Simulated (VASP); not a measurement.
# Mg24H47 (a cell with a defect) in VASP: further runs, part 2 of 2

VASP 6.6.1. Earlier steps stand in the parts before.

### Step 3. Single point, HSE06, collinear spin

POSCAR

```
Mg24H47
1.0
    8.9538920200      0.0000000000      0.0000000000
    0.0000000000      8.9538920200      0.0000000000
    0.0000000000      0.0000000000      9.0228971400
Mg H
24 47
Direct
    0.2488402980      0.2493891239      0.1665785378
   -0.0001569396     -0.0005862596      0.0000425231
    0.2491912955      0.2511296547      0.5000413079
   -0.0001407327     -0.0005826180      0.3335445597
    0.2488390897      0.2494152385      0.8334987515
   -0.0001545364     -0.0005821690      0.6665314144
    0.2499410174      0.7493628629      0.1667441178
   -0.0009445233      0.5001316666      0.0000634450
    0.2502943152      0.7490006053      0.5000596487
   -0.0009583205      0.4997944660      0.3333360809
    0.2499149995      0.7493515078      0.8333738410
   -0.0009767652      0.4998343921      0.6667772283
    0.7500242748      0.2492535088      0.1665370773
    0.4991458454      0.0002147661      0.0000570174
    0.7497280004      0.2495651103      0.5000755105
    0.4994615760      0.0002445110      0.3333429293
    0.7500212852      0.2492643310      0.8336146256
    0.4994478133      0.0002610000      0.6667760240
    0.7498360768      0.7504202802      0.1665838458
    0.4997737178      0.4994924133      0.0000851013
    0.7481536516      0.7500841864      0.5000431213
    0.4996391974      0.4996331707      0.3317089601
    0.7498487894      0.7504437436      0.8335098697
    0.4996631101      0.4996257230      0.6684600039
    0.3475426877      0.3464101468      0.0000504127
    0.4015228966      0.0975607927      0.1669613073
    0.1515204887      0.1519272207      0.0000288797
    0.0968062017      0.4021945846      0.1666390368
    0.3459749438      0.3485470397      0.3329311828
    0.4013720092      0.0980334938      0.5000502327
    0.1512954312      0.1524338373      0.3337223552
    0.0950055178      0.4011301966      0.5000675440
    0.3460142714      0.3485244297      0.6671618807
    0.4015332927      0.0975923164      0.8331478875
    0.1513283104      0.1523968227      0.6663596582
    0.0967997511      0.4022078201      0.8334605771
    0.3466208154      0.8482237790      0.0000484728
    0.4020496072      0.5973943364      0.1658010984
    0.1511367496      0.6525726840      0.0000713307
    0.0974480324      0.9017531760      0.1669895692
    0.3480259931      0.8467029370      0.3337619960
    0.1527119034      0.6511280466      0.3337549541
    0.0977686213      0.9013870824      0.5000416372
    0.3479695566      0.8467503867      0.6663673692
    0.4020108138      0.5973573900      0.8343462317
    0.1527143706      0.6511299541      0.6663487439
    0.0973834475      0.9017055583      0.8330956905
    0.8470356424      0.3474311270      0.0000733540
    0.9022217066      0.0972110613      0.1666126611
    0.6519320403      0.1521420167      0.0000785777
    0.5974050378      0.4017832495      0.1666526977
    0.8465160442      0.3476932812      0.3331742262
    0.9019239355      0.0975337585      0.5000416763
    0.6516949571      0.1526349582      0.3331737985
    0.5953205726      0.4038415274      0.5000774416
    0.8465039551      0.3477287828      0.6669801506
    0.9021839079      0.0971876916      0.8334872003
    0.6516938105      0.1526609403      0.6669705289
    0.5974155374      0.4017962700      0.8335272601
    0.8471742276      0.8479022589      0.0000572642
    0.9017487302      0.5977971182      0.1669722396
    0.6529395635      0.6516375809      0.0000351970
    0.5969456054      0.9023460449      0.1666454469
    0.8467296246      0.8480957503      0.3337100306
    0.9013757416      0.5980170672      0.5000445873
    0.6508493054      0.6531765627      0.3329519987
    0.5979992892      0.9041406584      0.5000702916
    0.8466890185      0.8481334586      0.6663557564
    0.9018241576      0.5978932715      0.8331568002
    0.6508781248      0.6531543759      0.6671641633
    0.5969519745      0.9023645669      0.8334503998
```

INCAR.step1

```
SYSTEM = Mg24H47
PREC     = Accurate       ! precision mode
ENCUT    = 520            ! plane-wave cutoff, eV
EDIFF    = 1E-5           ! SCF threshold, eV
ISMEAR   = -1             ! smearing method
SIGMA    = 0.01           ! smearing width, eV
LREAL    = Auto         
LASPH    = .TRUE.         ! aspherical terms in the spheres
NELM     = 150            ! most SCF steps
ALGO     = Normal         ! electronic algorithm
ISIF     = 2              ! what is computed and relaxed
LWAVE    = .TRUE.         ! write WAVECAR
LCHARG   = .FALSE.        ! write CHGCAR
ISPIN    = 2              ! spin polarisation
MAGMOM   = 0 0 0 0 0 0 0 0 0.02 0 0 0 0 0 0 0 0 0 0 0 0 0.02 0 0.02 0 0 0 0 0.01 0.01 0 0 0.01 0 0 0 0 0 0 0 0.01 0.01 0 0.01 0 0.01 0 0 0 0 0 0 0 0 0.02 0 0 0 0 0 0 0 0 0 0.01 0.01 0 0 0 0.01 0 ! initial moments
LORBIT   = 11             ! projections on sites
NUPDOWN  = 1.0            ! fixed moment
NBANDS   = 92             ! bands
GGA      = PE             ! functional
LUSENCCL = .FALSE.
```

INCAR.step2

```
SYSTEM = Mg24H47
PREC     = Accurate       ! precision mode
ENCUT    = 520            ! plane-wave cutoff, eV
EDIFF    = 1E-6           ! SCF threshold, eV
ISMEAR   = -1             ! smearing method
SIGMA    = 0.01           ! smearing width, eV
LREAL    = Auto         
LASPH    = .TRUE.         ! aspherical terms in the spheres
NELM     = 150            ! most SCF steps
ALGO     = Normal         ! electronic algorithm
ISIF     = 2              ! what is computed and relaxed
LWAVE    = .FALSE.        ! write WAVECAR
LCHARG   = .FALSE.        ! write CHGCAR
ISPIN    = 2              ! spin polarisation
MAGMOM   = 0 0 0 0 0 0 0 0 0.02 0 0 0 0 0 0 0 0 0 0 0 0 0.02 0 0.02 0 0 0 0 0.01 0.01 0 0 0.01 0 0 0 0 0 0 0 0.01 0.01 0 0.01 0 0.01 0 0 0 0 0 0 0 0 0.02 0 0 0 0 0 0 0 0 0 0.01 0.01 0 0 0 0.01 0 ! initial moments
LORBIT   = 11             ! projections on sites
NUPDOWN  = 1.0            ! fixed moment
GGA      = PE             ! functional
LHFCALC  = .TRUE.         ! exact exchange
HFSCREEN = 0.2079         ! screening, 1/A
PRECFOCK = Fast         
NBANDS   = 92             ! bands
ISTART   = 1            
LUSENCCL = .FALSE.
```

KPOINTS

```
Automatic mesh
0
G
  1 1 1
  0 0 0
```

Potentials or basis: VASP PAW PBE potentials, release 64 (Mg, H).

Run with:

```sh
cat potpaw_PBE.64/Mg/POTCAR potpaw_PBE.64/H/POTCAR > POTCAR
cp INCAR.step1 INCAR
mpirun -np 1 vasp_gam > vasp.out
cp INCAR.step2 INCAR
mpirun -np 1 vasp_gam > vasp.out
```

OUTCAR:

```text
SYSTEM = Mg24H47
   PREC = Accurate
   ENCUT = 520
   EDIFF = 1E-6
   ISMEAR = -1
   LREAL = Auto
   LASPH = .TRUE.
   NELM = 150
   ISIF = 2
   ISPIN = 2
   LORBIT = 11
   NUPDOWN = 1.0
   GGA = PE
   LHFCALC = .TRUE.
   HFSCREEN = 0.2079
   PRECFOCK = Fast
   ISTART = 1

 ion  position               nearest neighbor table
   1  0.249  0.249  0.167-  26 1.93  28 1.93  27 1.94  31 1.95  25 1.95  29 1.95   5 3.01   3 3.01
                             2 3.50   4 3.50  14 3.50  16 3.50  22 3.50  10 3.51   8 3.51  20 3.51
   2  1.000  0.999  0.000-  60 1.93  27 1.93  57 1.95  49 1.95  47 1.95  40 1.95   4 3.01   6 3.01
                            23 3.50   1 3.50   5 3.50  19 3.50  17 3.50  13 3.50  11 3.51   7 3.51
   3  0.249  0.251  0.500-  32 1.93  30 1.93  29 1.95  33 1.95  31 1.95  35 1.95   5 3.01   1 3.01
                            10 3.50  12 3.50  22 3.51  24 3.51   4 3.51   6 3.51  18 3.51  16 3.51
[... 573 lines left out ...]
      8.95251      8.94868      6.01404        -0.000376      0.001700     -0.001966
[... 63 lines left out ...]
      5.82789      5.84827      6.01975         0.006260      0.004501      0.000607
      5.34504      8.07967      7.52014        -0.004603      0.006626      0.002524
 -----------------------------------------------------------------------------------
    total drift:                               -0.024818     -0.003513     -0.002744

  FREE ENERGIE OF THE ION-ELECTRON SYSTEM (eV)
  ---------------------------------------------------
  free  energy   TOTEN  =      -234.1264108744 eV

  energy  without entropy=     -234.1264108744  energy(sigma->0) =     -234.12641087

 total charge

# of ion       s       p       d       tot
------------------------------------------
    1        0.146   0.155   0.041   0.342
    2        0.146   0.155   0.041   0.342
    3        0.145   0.154   0.041   0.340
    4        0.146   0.154   0.041   0.341
    5        0.146   0.155   0.041   0.342
    6        0.146   0.154   0.041   0.341
[... 63 lines left out ...]
   70        0.576   0.002   0.000   0.578
   71        0.578   0.002   0.000   0.580
--------------------------------------------------
tot         30.693   3.773   0.973  35.439

 magnetization (x)

# of ion       s       p       d       tot
------------------------------------------
    1        0.001   0.001   0.000   0.002
    2        0.000   0.001   0.000   0.001
    3       -0.000  -0.000   0.000   0.000
    4        0.001  -0.000   0.000   0.001
    5        0.001   0.001   0.000   0.002
    6        0.001  -0.000   0.000   0.001
[... 63 lines left out ...]
   70        0.004   0.000   0.000   0.004
   71       -0.000   0.000   0.000  -0.000
--------------------------------------------------
tot          0.118   0.066   0.014   0.199
```

Run time: 5.4 min. Hardware: 1 × NVIDIA H100 80GB with 1 thread of Intel Xeon Platinum 8481C at 2.70GHz (Sapphire Rapids), shared host; peak memory 1.6 GiB.

What came out:

```yaml
Free_energy: -234.1264 eV
Pressure: 0.0 GPa
Largest_force: 0.017 eV/Å
Net_moment: 1.00 μB per cell
Site_moments: Mg +0.00, +0.03, +0.01 (each value once); H +0.00, -0.00, +0.01 (each value once) μB
Valence_electrons_inside_the_program's_atomic_spheres: Mg 0.34; H 0.58, 0.57 (each value once)
```

Forces on the atoms (eV/Å):
```
Mg   0.000  0.006  0.004
Mg   0.002 -0.002  0.000
Mg   0.002  0.006  0.000
Mg  -0.001  0.002  0.003
Mg   0.000  0.005 -0.003
Mg   0.000  0.002 -0.002
Mg   0.002 -0.002  0.003
Mg   0.003  0.000  0.000
Mg  -0.012  0.011  0.000
Mg   0.005  0.000  0.004
Mg   0.003 -0.002 -0.003
Mg   0.005 -0.001 -0.004
Mg  -0.003  0.003  0.005
Mg   0.000 -0.003  0.000
Mg   0.001 -0.001  0.000
Mg   0.002 -0.004  0.004
Mg  -0.003  0.003 -0.006
Mg   0.002 -0.004 -0.004
Mg  -0.004  0.000  0.004
Mg   0.001 -0.001  0.000
Mg  -0.006 -0.001  0.000
Mg   0.008 -0.008 -0.012
Mg  -0.004  0.000 -0.004
Mg   0.008 -0.008  0.012
H   -0.006 -0.004  0.000
H    0.005 -0.006 -0.002
H    0.004  0.003  0.000
H   -0.006  0.004 -0.002
H   -0.004 -0.007 -0.001
H    0.005 -0.004  0.000
H    0.006  0.003 -0.003
H   -0.003  0.007  0.000
H   -0.005 -0.007  0.001
H    0.005 -0.006  0.003
H    0.006  0.004  0.004
H   -0.007  0.004  0.002
H   -0.005 -0.007  0.000
H    0.004 -0.005 -0.005
H    0.007  0.004  0.000
H   -0.005  0.005 -0.001
H   -0.005 -0.005 -0.002
H    0.004  0.005 -0.002
H   -0.008  0.008  0.000
H   -0.004 -0.005  0.002
H    0.004 -0.005  0.004
H    0.004  0.005  0.002
H   -0.005  0.005  0.001
H   -0.004 -0.005  0.000
H    0.004 -0.005  0.000
H    0.005  0.004  0.000
H   -0.005  0.005 -0.003
H   -0.006 -0.005  0.002
H    0.005 -0.007  0.000
H    0.004  0.006  0.002
H   -0.009  0.009  0.000
H   -0.006 -0.005 -0.002
H    0.004 -0.004 -0.001
H    0.004  0.006 -0.002
H   -0.005  0.005  0.002
H   -0.003 -0.004  0.000
H    0.006 -0.005 -0.003
H    0.003  0.007  0.000
H   -0.005  0.007 -0.002
H   -0.004 -0.007 -0.003
H    0.003 -0.005  0.000
H    0.006  0.004 -0.001
H   -0.006  0.003  0.000
H   -0.003 -0.007  0.004
H    0.005 -0.006  0.003
H    0.006  0.005  0.001
H   -0.005  0.007  0.003
```

Stress tensor (GPa, compression positive):
```
 0.28  0.04  0.00
 0.04  0.27  0.00
 0.00  0.00 -0.57
```

Caveat: the k points lie up to 0.70 Å⁻¹ apart; the PAW data sets were made with another functional, which shifts forces and pressure a little; the total moment is fixed, so each spin has its own Fermi level and the state may be an excited one.
